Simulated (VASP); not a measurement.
# LaS (Fm-3m) in VASP: a series of runs, part 2 of 2

VASP 6.6.1. The steps go on from the part before.

**5. Relaxation of cell and atoms, PBEsol, target pressure 1 GPa, at which the enthalpy is minimised**

This run uses another cell than the first one, of 24.48 Å³/atom.

INCAR

```
  PREC = Accurate
  ENCUT = 600
  EDIFF = 1E-6
  ISMEAR = -1
  SIGMA = 0.1
  LREAL = False
  LASPH = True
  NELM = 100
  ALGO = Normal
  ISIF = 3
  LWAVE = False
  LCHARG = False
  GGA = PS
  IBRION = 2
  NSW = 100
  EDIFFG = -0.002
  PSTRESS = 10.0
```

KPOINTS

```
regular mesh
0
Gamma
  14 14 14
```

POSCAR

```
LaS
1.0
    0.0000000000      2.9036036247      2.9036036247
    2.9036036247      0.0000000000      2.9036036247
    2.9036036247      2.9036036247      0.0000000000
La S
1 1
Direct
    0.0000000000      0.0000000000      0.0000000000
    0.5000000000      0.5000000000      0.5000000000
```

Potentials or basis: VASP PAW PBE potentials, release 64 (La, S).

Command:

```sh
$ cat potpaw_PBE.64/La/POTCAR potpaw_PBE.64/S/POTCAR > POTCAR
$ mpirun -np 1 vasp_std > vasp.out
```

OUTCAR:

```text
PREC = Accurate
   ENCUT = 600
   EDIFF = 1E-6
   ISMEAR = -1
   LREAL = False
   LASPH = True
   NELM = 100
   ISIF = 3
   GGA = PS
   IBRION = 2
   NSW = 100
   EDIFFG = -0.002
   PSTRESS = 10.0

 ion  position               nearest neighbor table
   1  0.000  0.000  0.000-   2 2.90   2 2.90   2 2.90   2 2.90   2 2.90   2 2.90
   2  0.500  0.500  0.500-   1 2.90   1 2.90   1 2.90   1 2.90   1 2.90   1 2.90

  LATTYP: Found a face centered cubic cell.
 ALAT       =     5.8072072494

  Lattice vectors:

 A1 = (   0.0000000000,   2.9036036247,   2.9036036247)
 A2 = (   2.9036036247,   0.0000000000,   2.9036036247)
 A3 = (   2.9036036247,   2.9036036247,   0.0000000000)

Analysis of symmetry for initial positions (statically):
[... 344 lines left out ...]
  band No.  band energies     occupation
      1     -23.7655      2.00000
      2      -7.2691      2.00000
      3      -7.2691      2.00000
      4      -7.2691      2.00000
      5      -4.7859      2.00000
      6       5.8999      2.00000
      7       5.8999      2.00000
      8       5.8999      2.00000
      9       9.2873      0.29147
     10       9.2873      0.29147
     11       9.2873      0.29147
     12      10.3136      0.00001
[... 331 lines left out ...]
 k-point    24 :       0.2857    0.1429    0.0000
  band No.  band energies     occupation
      1     -23.7109      2.00000
      2      -8.0590      2.00000
      3      -7.3805      2.00000
      4      -7.3602      2.00000
      5      -3.8857      2.00000
      6       4.1275      2.00000
      7       5.2612      2.00000
      8       5.3891      2.00000
      9       8.5867      1.98942
     10      10.4889      0.00000
     11      10.5943      0.00000
     12      10.9044      0.00000

 [... further k-points ...]

------------------------ aborting loop because EDIFF is reached ----------------------------------------

  FORCE on cell =-STRESS in cart. coord.  units (eV):
  Direction    XX          YY          ZZ          XY          YZ          ZX
  --------------------------------------------------------------------------------------
  -------------------------------------------------------------------------------------
  Total        0.2997497      0.2997497      0.2997497      0.0000000      0.0000000      0.0000000
  in kB        9.9240161      9.9240161      9.9240161      0.0000000      0.0000000      0.0000000
  external PRESSURE =      -0.0759839 kB  Pullay stress =      10.0000000 kB
[... 21 lines left out ...]
  energy  without entropy=      -14.1804138469  energy(sigma->0) =      -14.19820335

  enthalpy is  TOTEN    =       -13.9139480610 eV   P V=        0.3020447953

 reached required accuracy - stopping structural energy minimisation
```

OSZICAR:

```text
N       E                     dE             d eps       ncg     rms          rms(c)
DAV:   1     0.158163431425E+03    0.15816E+03   -0.67716E+03  2512   0.208E+03
DAV:   2     0.183781367993E+01   -0.15633E+03   -0.15309E+03  3768   0.273E+02
DAV:   3    -0.128989979198E+02   -0.14737E+02   -0.14082E+02  3572   0.125E+02
DAV:   4    -0.142931557792E+02   -0.13942E+01   -0.11849E+01  4516   0.269E+01
[... 38 lines left out ...]
       N       E                     dE             d eps       ncg     rms          rms(c)
DAV:   1    -0.142159999440E+02   -0.99430E-04   -0.23120E-04  3204   0.170E-01    0.171E-02
DAV:   2    -0.142159945614E+02    0.53826E-05   -0.21577E-05  4848   0.725E-02    0.681E-03
DAV:   3    -0.142159930554E+02    0.15060E-05   -0.76648E-06  3832   0.293E-02    0.287E-03
DAV:   4    -0.142159928563E+02    0.19904E-06   -0.23491E-07  2004   0.726E-03
   5 F= -.13913948E+02 E0= -.13896159E+02  d E =-.749064E-06
```

Wall time 4 min (1 thread of AMD EPYC 7R13 (Zen 3), shared host); peak memory 0.27 GiB.

What came out:

```
Free energy                                                : -14.2160 eV
Relaxed volume                                             : 24.20 Å³/atom
Relaxed cell                                               : a = 4.090 Å, b = 4.090 Å, c = 4.090 Å, α = 60.00°, β = 60.00°, γ = 60.00°
Space group after relaxing (to 0.1 Å)                      : Fm-3m (No. 225)
Energy change on relaxing (the run minimises the enthalpy) : +0.8 meV/atom
Ionic steps                                                : 5
Pressure after relaxing                                    : 1.0 GPa
Band gap on the k mesh                                     : zero (an odd number of electrons rules out a gap without spin polarisation)
```

The path:
```tsv
step	energy change (eV)	largest force (eV/Å)	pressure (GPa)	volume (Å³)
1	0.0000	0.0000	-0.09	48.96
2	0.0076	0.0000	2.21	47.79
3	0.0016	0.0000	0.98	48.39
4	0.0017	0.0000	1.02	48.38
5	0.0016	0.0000	0.99	48.39
```

Final structure:
```
La S
1.0
     0.00000    2.89235    2.89235
     2.89235    0.00000    2.89235
     2.89235    2.89235    0.00000
La S
1 1
Direct
  0.00000 0.00000 0.00000
  0.50000 0.50000 0.50000
```

Caveat: the cell is relaxed towards a set pressure, so the run minimises the enthalpy, not the energy; the PAW data sets were made with another functional, which shifts forces and pressure a little; spin-orbit coupling is left out, which moves the levels of the heavy elements.

**6. Relaxation of cell and atoms, PBEsol, target pressure 2 GPa, at which the enthalpy is minimised**

This run uses another cell than the first one, of 24.48 Å³/atom.

INCAR

```
SYSTEM = LaS
PREC = Accurate
ENCUT = 600
EDIFF = 1E-6
ISMEAR = -1
SIGMA = 0.1
LREAL = .False.
LASPH = .True.
NELM = 80
ALGO = Normal
ISIF = 3
LWAVE = .False.
LCHARG = .False.
GGA = PS
IBRION = 2
NSW = 100
EDIFFG = -0.002
PSTRESS = 20.0
```

KPOINTS

```
regular mesh
0
Gamma
  14 14 14
  0 0 0
```

POSCAR is that of step 5.

Potentials or basis: VASP PAW PBE potentials, release 64 (La, S).

Command:

```sh
$ cat potpaw_PBE.64/La/POTCAR potpaw_PBE.64/S/POTCAR > POTCAR
$ mpirun -np 1 vasp_std > vasp.out
```

Wall time 4.6 min (1 thread of AMD EPYC 7R13 (Zen 3), shared host); peak memory 0.27 GiB.

The run converged. Its results:

- Free energy: -14.2113 eV
- Relaxed volume: 23.94 Å³/atom
- Relaxed cell: a = 4.076 Å, b = 4.076 Å, c = 4.076 Å, α = 60.00°, β = 60.00°, γ = 60.00°
- Space group after relaxing (to 0.1 Å): Fm-3m (No. 225)
- Energy change on relaxing (the run minimises the enthalpy): +3.1 meV/atom
- Ionic steps: 6
- Pressure after relaxing: 2.0 GPa
- Band gap on the k mesh: zero (an odd number of electrons rules out a gap without spin polarisation)

Step by step:
| step | energy change (eV) | largest force (eV/Å) | pressure (GPa) | volume (Å³) |
| --- | --- | --- | --- | --- |
| 1 | 0.0000 | 0.0000 | -0.09 | 48.96 |
| 2 | 0.0297 | 0.0000 | 4.56 | 46.73 |
| 3 | 0.0063 | 0.0000 | 1.99 | 47.89 |
| 4 | 0.0065 | 0.0000 | 2.03 | 47.87 |
| 5 | 0.0061 | 0.0000 | 1.98 | 47.90 |
| 6 | 0.0063 | 0.0000 | 2.00 | 47.89 |

Final structure:
```
La S
1.0
     0.00000    2.88225    2.88225
     2.88225    0.00000    2.88225
     2.88225    2.88225    0.00000
La S
1 1
Cartesian
  0.0000 2.8823 2.8823
  2.8823 2.8823 2.8823
```

Levels at points of the mesh, in eV from the Fermi level:
| k point | band 5 | band 6 | band 7 | band 8 | band 9 | band 10 | band 11 | band 12 |
| --- | --- | --- | --- | --- | --- | --- | --- | --- |
| (0.00, 0.00, 0.00) | -13.91 | -3.21 | -3.21 | -3.21 | 0.18 | 0.18 | 0.18 | 1.21 |
| (0.50, 0.00, 0.00) | -12.13 | -5.85 | -4.82 | -4.82 | 1.30 | 1.77 | 1.77 | 2.18 |
| (0.50, 0.50, 0.00) | -13.82 | -3.51 | -3.21 | -3.21 | -2.00 | 1.99 | 2.00 | 2.14 |

Caveat: the cell is relaxed towards a set pressure, so the run minimises the enthalpy, not the energy; the PAW data sets were made with another functional, which shifts forces and pressure a little; spin-orbit coupling is left out, which moves the levels of the heavy elements.

**7. Relaxation of cell and atoms, PBEsol, target pressure 4 GPa, at which the enthalpy is minimised**

This run uses another cell than the first one, of 24.48 Å³/atom.

INCAR

```
ALGO = Normal
EDIFF = 1E-7
EDIFFG = -0.002
ENCUT = 600
GGA = PS
IBRION = 2
ISIF = 3
ISMEAR = -1
LASPH = True
LCHARG = False
LREAL = False
LWAVE = False
NELM = 60
NSW = 100
PREC = Accurate
PSTRESS = 40.0
SIGMA = 0.1
```

KPOINTS

```
k-points
0
Gamma
  14 14 14
```

POSCAR is that of step 6.

Command:

```sh
$ cat potpaw_PBE.64/La/POTCAR potpaw_PBE.64/S/POTCAR > POTCAR
$ mpirun -np 1 vasp_std > vasp.out
```

Run time: 6.1 min. Hardware: 1 thread of AMD EPYC 7R13 (Zen 3), shared host; peak memory 0.26 GiB.

It converged, with:

* Free energy: -14.1941 eV
* Relaxed volume: 23.48 Å³/atom
* Relaxed cell: a = 4.050 Å, b = 4.050 Å, c = 4.050 Å, α = 60.00°, β = 60.00°, γ = 60.00°
* Space group after relaxing (to 0.1 Å): Fm-3m (No. 225)
* Energy change on relaxing (the run minimises the enthalpy): +11.7 meV/atom
* Ionic steps: 6
* Pressure after relaxing: 4.0 GPa
* Band gap on the k mesh: zero (an odd number of electrons rules out a gap without spin polarisation)

Step by step:
```tsv
step	energy change (eV)	largest force (eV/Å)	pressure (GPa)	volume (Å³)
1	0.0000	0.0000	-0.08	48.96
2	0.1214	0.0000	9.95	44.67
3	0.0230	0.0000	3.96	46.98
4	0.0239	0.0000	4.04	46.95
5	0.0230	0.0000	3.96	46.98
6	0.0235	0.0000	4.00	46.96
```

Final structure:
```
La S
1.0
     0.00000    2.86357    2.86357
     2.86357    0.00000    2.86357
     2.86357    2.86357    0.00000
La S
1 1
Direct
  0.00000 0.00000 0.00000
  0.50000 0.50000 0.50000
```

Levels at points of the mesh, in eV from the Fermi level:
| k point | band 4 | band 5 | band 6 | band 7 | band 8 | band 9 | band 10 | band 11 | band 12 |
| --- | --- | --- | --- | --- | --- | --- | --- | --- | --- |
| (0.00, 0.00, 0.00) | -16.26 | -13.93 | -3.20 | -3.20 | -3.20 | 0.17 | 0.17 | 0.17 | 1.24 |
| (0.50, 0.00, 0.00) | -16.33 | -12.05 | -5.89 | -4.86 | -4.86 | 1.35 | 1.83 | 1.83 | 2.27 |
| (0.50, 0.50, 0.00) | -16.62 | -13.86 | -3.44 | -3.17 | -3.17 | -2.05 | 2.07 | 2.08 | 2.23 |

Caveat: the cell is relaxed towards a set pressure, so the run minimises the enthalpy, not the energy; the PAW data sets were made with another functional, which shifts forces and pressure a little; spin-orbit coupling is left out, which moves the levels of the heavy elements.

**8. The runs side by side**

```csv
task,cell,cutoff (eV),gap on the mesh (eV),pressure (GPa)
single point,"a = 4.077 Å, angles 60.0°, 2 atoms",520,none,1.9
single point,"a = 4.092 Å, angles 60.0°, 2 atoms",520,none,0.9
single point,"a = 4.106 Å, angles 60.0°, 2 atoms",520,none,-0.1
relaxation of cell and atoms,"relaxed to 1 GPa from a = 4.106 Å, angles 60.0°, 2 atoms",600,none,1.0
relaxation of cell and atoms,"relaxed to 2 GPa from a = 4.106 Å, angles 60.0°, 2 atoms",600,none,2.0
relaxation of cell and atoms,"relaxed to 4 GPa from a = 4.106 Å, angles 60.0°, 2 atoms",600,none,4.0
```

Alike in all rows: level PBEsol; potentials or basis VASP PAW PBE potentials, release 64 (La, S); no spin polarisation; k mesh 14 × 14 × 14; smearing fermi-dirac 0.1 eV.

Caveats: the PAW data sets were made with another functional, which shifts forces and pressure a little; spin-orbit coupling is left out, which moves the levels of the heavy elements; the cell is relaxed towards a set pressure, so the run minimises the enthalpy, not the energy (at least some runs).

Absolute energies hang on the potentials; compare differences alone.
